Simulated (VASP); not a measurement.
# YTe (Fm-3m) in VASP: notebook

Runs on YTe. Level: LDA. Tasks: electric field gradients.

Program: VASP 6.6.1. These are calculated values, not measurements. Logs are shortened: lines on timing, memory, paths and dates and some standing lists are left out, and cuts for length are marked.

**1. The cell of the first run**

It takes space group Fm-3m (No. 225, cubic). The conventional cell has a = 4.480 Å, b = 4.480 Å, c = 4.480 Å, α = 90.00°, β = 90.00°, γ = 90.00°. Within 3.0 Å of Y (site symmetry m-3m) lie 6 Te at 2.24 Å. Te (site symmetry m-3m) has 6 Y at 2.24 Å within 3.0 Å.

**2. Electric field gradients, LDA (volume scaled by 0.4)**

Input file INCAR:

```
SYSTEM = YTe
ALGO = Normal
EDIFF = 1E-8
ENCUT = 520
ISIF = 2
ISMEAR = -1
LASPH = .True.
LCHARG = .False.
LEFG = .True.
LREAL = .False.
LWAVE = .False.
NBANDS = 16
NELM = 60
PREC = Accurate
SIGMA = 0.05
```

Input file KPOINTS:

```
k-points
0
Gamma
  10 10 10
  0 0 0
```

Input file POSCAR:

```
YTe
1.0
    0.0000000000      2.2398911512      2.2398911512
    2.2398911512      0.0000000000      2.2398911512
    2.2398911512      2.2398911512      0.0000000000
Y Te
1 1
Direct
    0.5000000000      0.5000000000      0.5000000000
    0.0000000000      0.0000000000      0.0000000000
```

Potentials or basis: VASP PAW LDA potentials, release 64 (Y_sv, Te).

Run with:

```
cat potpaw_LDA.64/Y_sv/POTCAR potpaw_LDA.64/Te/POTCAR > POTCAR
mpirun -np 1 vasp_std > vasp.out
```

OUTCAR:

```text
SYSTEM = YTe
   EDIFF = 1E-8
   ENCUT = 520
   ISIF = 2
   ISMEAR = -1
   LASPH = .True.
   LREAL = .False.
   NELM = 60
   PREC = Accurate

 ion  position               nearest neighbor table
   1  0.500  0.500  0.500-   2 2.24   2 2.24   2 2.24   2 2.24   2 2.24   2 2.24   2 3.88   2 3.88
                             2 3.88   2 3.88   2 3.88
   2  0.000  0.000  0.000-   1 2.24   1 2.24   1 2.24   1 2.24   1 2.24   1 2.24   1 3.88   1 3.88
                             1 3.88   1 3.88   1 3.88

  LATTYP: Found a face centered cubic cell.
 ALAT       =     4.4797823024

  Lattice vectors:

 A1 = (   0.0000000000,   2.2398911512,   2.2398911512)
 A2 = (   2.2398911512,   0.0000000000,   2.2398911512)
 A3 = (   2.2398911512,   2.2398911512,   0.0000000000)

Analysis of symmetry for initial positions (statically):
=====================================================================
 Subroutine PRICEL returns:
 Original cell was already a primitive cell.

 Routine SETGRP: Setting up the symmetry group for a
 face centered cubic supercell.

 Subroutine GETGRP returns: Found 48 space group operations
 (whereof 48 operations were pure point group operations)
 out of a pool of 48 trial point group operations.

The static configuration has the point symmetry O_h .

Analysis of symmetry for dynamics (positions and initial velocities):
=====================================================================
 Subroutine PRICEL returns:
 Original cell was already a primitive cell.

 Routine SETGRP: Setting up the symmetry group for a
 face centered cubic supercell.

 Subroutine GETGRP returns: Found 48 space group operations
 (whereof 48 operations were pure point group operations)
 out of a pool of 48 trial point group operations.

The dynamic configuration has the point symmetry O_h .

 Subroutine INISYM returns: Found 48 space group operations
 (whereof 48 operations are pure point group operations),
 and found     1 'primitive' translations

----------------------------------------------------------------------------------------

                                     Primitive cell

  volume of cell :      22.4756

  direct lattice vectors                    reciprocal lattice vectors
     0.000000000  2.239891151  2.239891151    -0.223225133  0.223225133  0.223225133
[... 119 lines left out ...]
  volume of cell :       22.48
 maximum number of plane-waves:       620
   NGX = 11   NGY = 11   NGZ = 11

 number of electron      16.9999999 magnetization

 Free energy of the ion-electron system (eV)
  ---------------------------------------------------
  ext. energy  EPLUGINS =         0.00000000
  ---------------------------------------------------
  free energy    TOTEN  =         5.66798948 eV

  energy without entropy =        5.67437869  energy(sigma->0) =        5.67118409

 E-fermi :  18.8621     XC(G=0): -14.6522

 val. band max:       18.8602395647   @ k =  -0.1000   0.1000   0.0000
 cond. band min:      18.8745061743   @ k =   0.4000   0.1000   0.0000
 fundamental gap:      0.0142666096
 Fermi energy:        18.8620543561

 k-point     1 :       0.0000    0.0000    0.0000
  band No.  band energies     occupation
      1     -24.1662      2.00000
      2      -3.9729      2.00000
      3      -3.9729      2.00000
      4      -3.9729      2.00000
      5       2.5043      2.00000
      6      16.5869      2.00000
[... 433 lines left out ...]
      3      -4.8657      2.00000
      4      -4.7518      2.00000
      5       4.7250      2.00000
      6      12.7614      2.00000
[... 8 lines left out ...]
     15      31.1998      0.00000
     16      31.6341      0.00000

 [... further k-points ...]
[... 5 lines left out ...]
  --------------------------------------------------------------------------------------
  -------------------------------------------------------------------------------------
  Total       56.2813743     56.2813743     56.2813743      0.0000000      0.0000000     -0.0000000
  in kB     4012.0333874   4012.0333874   4012.0333874      0.0000000      0.0000000     -0.0000000
  external PRESSURE =    4012.0333874 kB  Pullay stress =       0.0000000 kB

 VOLUME and BASIS-vectors are now :
 -----------------------------------------------------------------------------
  energy-cutoff  :      520.00
  volume of cell :       22.48
      direct lattice vectors                 reciprocal lattice vectors
     0.000000000  2.239891151  2.239891151    -0.223225133  0.223225133  0.223225133
     2.239891151  0.000000000  2.239891151     0.223225133 -0.223225133  0.223225133
     2.239891151  2.239891151  0.000000000     0.223225133  0.223225133 -0.223225133

 POSITION                                       TOTAL-FORCE (eV/Angst)
 -----------------------------------------------------------------------------------
      2.23989      2.23989      2.23989         0.000000      0.000000     -0.000000
      0.00000      0.00000      0.00000        -0.000000     -0.000000      0.000000
 -----------------------------------------------------------------------------------
    total drift:                               -0.000000     -0.000000      0.000000

  FREE ENERGIE OF THE ION-ELECTRON SYSTEM (eV)
  ---------------------------------------------------
  free  energy   TOTEN  =         5.6679894763 eV

  energy  without entropy=        5.6743786939  energy(sigma->0) =        5.67118409

 Electric field gradients (V/A^2)
---------------------------------------------------------------------
 ion       V_xx      V_yy      V_zz      V_xy      V_xz      V_yz
---------------------------------------------------------------------
   1      -0.000     0.000    -0.000    -0.000    -0.000    -0.000
   2       0.000    -0.000    -0.000     0.000     0.000     0.000
---------------------------------------------------------------------

 Electric field gradients after diagonalization (V/A^2)
 (convention: |V_zz| > |V_xx| > |V_yy|)
----------------------------------------------------------------------
 ion       V_xx      V_yy      V_zz     asymmetry (V_yy - V_xx)/ V_zz
----------------------------------------------------------------------
   1       0.000     0.000    -0.000       0.000
   2      -0.000    -0.000     0.000       0.000
----------------------------------------------------------------------

           NMR quadrupolar parameters

 Cq : quadrupolar parameter    Cq=e*Q*V_zz/h
 eta: asymmetry parameters     (V_yy - V_xx)/ V_zz
 Q  : nuclear electric quadrupole moment in mb (millibarn)
----------------------------------------------------------------------
 ion       Cq(MHz)       eta       Q (mb)
----------------------------------------------------------------------
   1      -0.000       0.000       1.000
   2       0.000       0.000       1.000
----------------------------------------------------------------------
```

OSZICAR:

```text
N       E                     dE             d eps       ncg     rms          rms(c)
DAV:   1     0.873273965645E+02    0.87327E+02   -0.79040E+03  1552   0.101E+03
DAV:   2     0.834947666129E+01   -0.78978E+02   -0.74824E+02  2032   0.235E+02
DAV:   3     0.562540133350E+01   -0.27241E+01   -0.27037E+01  1848   0.361E+01
DAV:   4     0.552152129753E+01   -0.10388E+00   -0.10386E+00  1992   0.578E+00
DAV:   5     0.551942330707E+01   -0.20980E-02   -0.20980E-02  1888   0.836E-01    0.131E+02
DAV:   6     0.571829493313E+01    0.19887E+00   -0.31024E-01  1920   0.195E+00    0.773E+01
DAV:   7     0.566510478085E+01   -0.53190E-01   -0.59690E-01  2056   0.246E+00    0.158E+00
DAV:   8     0.566746753124E+01    0.23628E-02   -0.27506E-02  1680   0.138E+00    0.961E-01
DAV:   9     0.566790473101E+01    0.43720E-03   -0.20926E-03  1944   0.365E-01    0.258E-01
DAV:  10     0.566798170408E+01    0.76973E-04   -0.99987E-05  2024   0.737E-02    0.698E-02
DAV:  11     0.566798983686E+01    0.81328E-05   -0.10761E-05  2360   0.192E-02    0.204E-02
DAV:  12     0.566798945929E+01   -0.37757E-06   -0.12115E-06  1896   0.935E-03    0.185E-03
DAV:  13     0.566798947697E+01    0.17684E-07   -0.91037E-08  1960   0.188E-03    0.129E-03
DAV:  14     0.566798947632E+01   -0.65484E-09   -0.36852E-09  1464   0.482E-04
   1 F= 0.56679895E+01 E0= 0.56711841E+01  d E =-.638922E-02
```

It took 14 s on 1 thread of Intel Xeon Platinum 8488C (Sapphire Rapids), shared host; peak memory 0.16 GiB.

Results:

| Item | Value |
| --- | --- |
| Free energy | 5.6680 eV |
| Pressure | 401.2 GPa |

Caveat: without QUAD_EFG the Cq values of the log hold for a quadrupole moment of 1 mb, not for the nuclei; spin-orbit coupling is left out, which moves the levels of the heavy elements.

**3. Electric field gradients, LDA (volume scaled by 0.75)**

Input file INCAR:

```
ALGO = Normal
EDIFF = 1E-8
ENCUT = 520
ISIF = 2
ISMEAR = -1
LASPH = T
LCHARG = F
LEFG = T
LREAL = F
LWAVE = F
NBANDS = 16
NELM = 60
PREC = Accurate
SIGMA = 0.05
```

Input file KPOINTS:

```
k-points
0
Gamma
  10 10 10
```

Input file POSCAR:

```
YTe
1.0
    0.0000000000      2.7620233011      2.7620233011
    2.7620233011      0.0000000000      2.7620233011
    2.7620233011      2.7620233011      0.0000000000
Y Te
1 1
Direct
    0.5000000000      0.5000000000      0.5000000000
    0.0000000000      0.0000000000      0.0000000000
```

Potentials or basis: VASP PAW LDA potentials, release 64 (Y_sv, Te).

Run with:

```
cat potpaw_LDA.64/Y_sv/POTCAR potpaw_LDA.64/Te/POTCAR > POTCAR
mpirun -np 1 vasp_std > vasp.out
```

OUTCAR:

```text
EDIFF = 1E-8
   ENCUT = 520
   ISIF = 2
   ISMEAR = -1
   LASPH = T
   LREAL = F
   NELM = 60
   PREC = Accurate

 ion  position               nearest neighbor table
   1  0.500  0.500  0.500-   2 2.76   2 2.76   2 2.76   2 2.76   2 2.76   2 2.76
   2  0.000  0.000  0.000-   1 2.76   1 2.76   1 2.76   1 2.76   1 2.76   1 2.76

  LATTYP: Found a face centered cubic cell.
 ALAT       =     5.5240466022

  Lattice vectors:

 A1 = (   0.0000000000,   2.7620233011,   2.7620233011)
 A2 = (   2.7620233011,   0.0000000000,   2.7620233011)
 A3 = (   2.7620233011,   2.7620233011,   0.0000000000)

Analysis of symmetry for initial positions (statically):
=====================================================================
 Subroutine PRICEL returns:
 Original cell was already a primitive cell.

 Routine SETGRP: Setting up the symmetry group for a
 face centered cubic supercell.

 Subroutine GETGRP returns: Found 48 space group operations
 (whereof 48 operations were pure point group operations)
 out of a pool of 48 trial point group operations.

The static configuration has the point symmetry O_h .

Analysis of symmetry for dynamics (positions and initial velocities):
=====================================================================
 Subroutine PRICEL returns:
 Original cell was already a primitive cell.

 Routine SETGRP: Setting up the symmetry group for a
 face centered cubic supercell.

 Subroutine GETGRP returns: Found 48 space group operations
 (whereof 48 operations were pure point group operations)
 out of a pool of 48 trial point group operations.

The dynamic configuration has the point symmetry O_h .

 Subroutine INISYM returns: Found 48 space group operations
 (whereof 48 operations are pure point group operations),
 and found     1 'primitive' translations

----------------------------------------------------------------------------------------

                                     Primitive cell

  volume of cell :      42.1417

  direct lattice vectors                    reciprocal lattice vectors
     0.000000000  2.762023301  2.762023301    -0.181026713  0.181026713  0.181026713
     2.762023301  0.000000000  2.762023301     0.181026713 -0.181026713  0.181026713
     2.762023301  2.762023301  0.000000000     0.181026713  0.181026713 -0.181026713

  length of vectors
     3.906090812  3.906090812  3.906090812     0.313547465  0.313547465  0.313547465

  position of ions in fractional coordinates (direct lattice)
     0.500000000  0.500000000  0.500000000
     0.000000000  0.000000000  0.000000000

  ion indices of the primitive-cell ions
   primitive index   ion index
                 1           1
                 2           2

----------------------------------------------------------------------------------------

 KPOINTS: k-points

Automatic generation of k-mesh.
 Grid dimensions read from file:
 generate k-points for:   10   10   10

 Generating k-lattice:
[... 63 lines left out ...]
   LREAL  =      F    real-space projection
   EDIFFG = 0.1E-06   stopping-criterion for IOM
   NSW    =      0    number of steps for IOM
   IBRION =     -1    ionic relax: 0-MD 1-quasi-New 2-CG
   NFREE  =      0    steps in history (QN), initial steepest desc. (CG)
   ISIF   =      2    stress and relaxation
   ISYM   =      2    0-nonsym 1-usesym 2-fastsym
   POTIM  = 0.5000    time-step for ionic-motion
   TEBEG  =    0.0;   TEEND  =   0.0 temperature during run
   PSTRESS=    0.0 pullay stress
   NELECT =      17.0000    total number of electrons
   NUPDOWN=      -1.0000    fix difference up-down
   EMIN   =  10.00;   EMAX   =-10.00  energy-range for DOS
   EFERMI =   0.00;   METHOD = LEGACY
   ISMEAR =    -1;   SIGMA  =   0.05  broadening in eV -4-tet -1-fermi 0-gaus
   EFERMI_NEDOS =   21; number of points for ismear=-14 and -15
   IALGO  =     38    algorithm
   IMIX   =      4    mixing-type and parameters
     AMIX     =   0.40;   BMIX     =  1.00
     AMIX_MAG =   1.60;   BMIX_MAG =  1.00
  volume/ion in A,a.u.               =      21.07       142.19
  Fermi-wavevector in a.u.,A,eV,Ry     =   1.209633  2.285876 19.908224  1.463213
  Thomas-Fermi vector in A             =   2.345205
   LORBIT       =      0    0 simple, 1 ext, 2 COOP (PROOUT), +10 PAW based schemes
   GGA     = CA    functional components
   LHFCALC =     F    Hartree Fock is set to
   AEXX    =    0.0000 exact exchange contribution
   IVDW    =     0    specifies the selected vdW correction
   LEPSILON=     F    determine dielectric tensor
   LRPA    =     F    only Hartree local field effects (RPA)
 non-spin polarized calculation
  energy-cutoff  :      520.00
  volume of cell :       42.14
 maximum number of plane-waves:      1158
 NGX is ok and might be reduce to    30
   NGX = 15   NGY = 15   NGZ = 15

 number of electron      17.0000000 magnetization

 Free energy of the ion-electron system (eV)
  ---------------------------------------------------
  ext. energy  EPLUGINS =         0.00000000
  ---------------------------------------------------
  free energy    TOTEN  =       -12.52236696 eV

  energy without entropy =      -12.51829410  energy(sigma->0) =      -12.52033053

 E-fermi :   9.7162     XC(G=0): -11.4458

 val. band max:        9.6106802209   @ k =  -0.4000   0.3000   0.0000
 cond. band min:       9.8022725933   @ k =   0.5000   0.2000   0.0000
 fundamental gap:      0.1915923724
 Fermi energy:         9.7161884094

 k-point     1 :       0.0000    0.0000    0.0000
  band No.  band energies     occupation
      1     -32.9365      2.00000
      2     -13.1747      2.00000
      3     -13.1747      2.00000
      4     -13.1747      2.00000
      5      -4.6481      2.00000
      6       8.0925      2.00000
[... 433 lines left out ...]
      3     -13.2968      2.00000
      4     -13.2837      2.00000
      5      -3.3097      2.00000
      6       3.8571      2.00000
[... 8 lines left out ...]
     15      18.4136      0.00000
     16      18.7254      0.00000

 [... further k-points ...]
[... 5 lines left out ...]
  --------------------------------------------------------------------------------------
  -------------------------------------------------------------------------------------
  Total        8.9062754      8.9062754      8.9062754      0.0000000     -0.0000000      0.0000000
  in kB      338.6060345    338.6060345    338.6060345      0.0000000     -0.0000000      0.0000000
  external PRESSURE =     338.6060345 kB  Pullay stress =       0.0000000 kB

 VOLUME and BASIS-vectors are now :
 -----------------------------------------------------------------------------
  energy-cutoff  :      520.00
  volume of cell :       42.14
      direct lattice vectors                 reciprocal lattice vectors
     0.000000000  2.762023301  2.762023301    -0.181026713  0.181026713  0.181026713
     2.762023301  0.000000000  2.762023301     0.181026713 -0.181026713  0.181026713
     2.762023301  2.762023301  0.000000000     0.181026713  0.181026713 -0.181026713

 POSITION                                       TOTAL-FORCE (eV/Angst)
 -----------------------------------------------------------------------------------
      2.76202      2.76202      2.76202         0.000000      0.000000      0.000000
      0.00000      0.00000      0.00000        -0.000000     -0.000000     -0.000000
 -----------------------------------------------------------------------------------
    total drift:                                0.000000     -0.000000      0.000000

  FREE ENERGIE OF THE ION-ELECTRON SYSTEM (eV)
  ---------------------------------------------------
  free  energy   TOTEN  =       -12.5223669566 eV

  energy  without entropy=      -12.5182941025  energy(sigma->0) =      -12.52033053

 Electric field gradients (V/A^2)
---------------------------------------------------------------------
 ion       V_xx      V_yy      V_zz      V_xy      V_xz      V_yz
---------------------------------------------------------------------
   1      -0.000     0.000    -0.000    -0.000    -0.000    -0.000
   2       0.000    -0.000     0.000    -0.000    -0.000    -0.000
---------------------------------------------------------------------

 Electric field gradients after diagonalization (V/A^2)
 (convention: |V_zz| > |V_xx| > |V_yy|)
----------------------------------------------------------------------
 ion       V_xx      V_yy      V_zz     asymmetry (V_yy - V_xx)/ V_zz
----------------------------------------------------------------------
   1       0.000     0.000    -0.000       0.000
   2       0.000     0.000    -0.000       0.000
----------------------------------------------------------------------

           NMR quadrupolar parameters

 Cq : quadrupolar parameter    Cq=e*Q*V_zz/h
 eta: asymmetry parameters     (V_yy - V_xx)/ V_zz
 Q  : nuclear electric quadrupole moment in mb (millibarn)
----------------------------------------------------------------------
 ion       Cq(MHz)       eta       Q (mb)
----------------------------------------------------------------------
   1      -0.000       0.000       1.000
   2      -0.000       0.000       1.000
----------------------------------------------------------------------
```

It took 39 s on 1 thread of Intel Xeon Platinum 8488C (Sapphire Rapids), shared host; peak memory 0.19 GiB.

What came out:

```yaml
Free_energy: -12.5224 eV
Pressure: 33.9 GPa
```

Caveat: without QUAD_EFG the Cq values of the log hold for a quadrupole moment of 1 mb, not for the nuclei; spin-orbit coupling is left out, which moves the levels of the heavy elements.

[end of part 1 of 2]
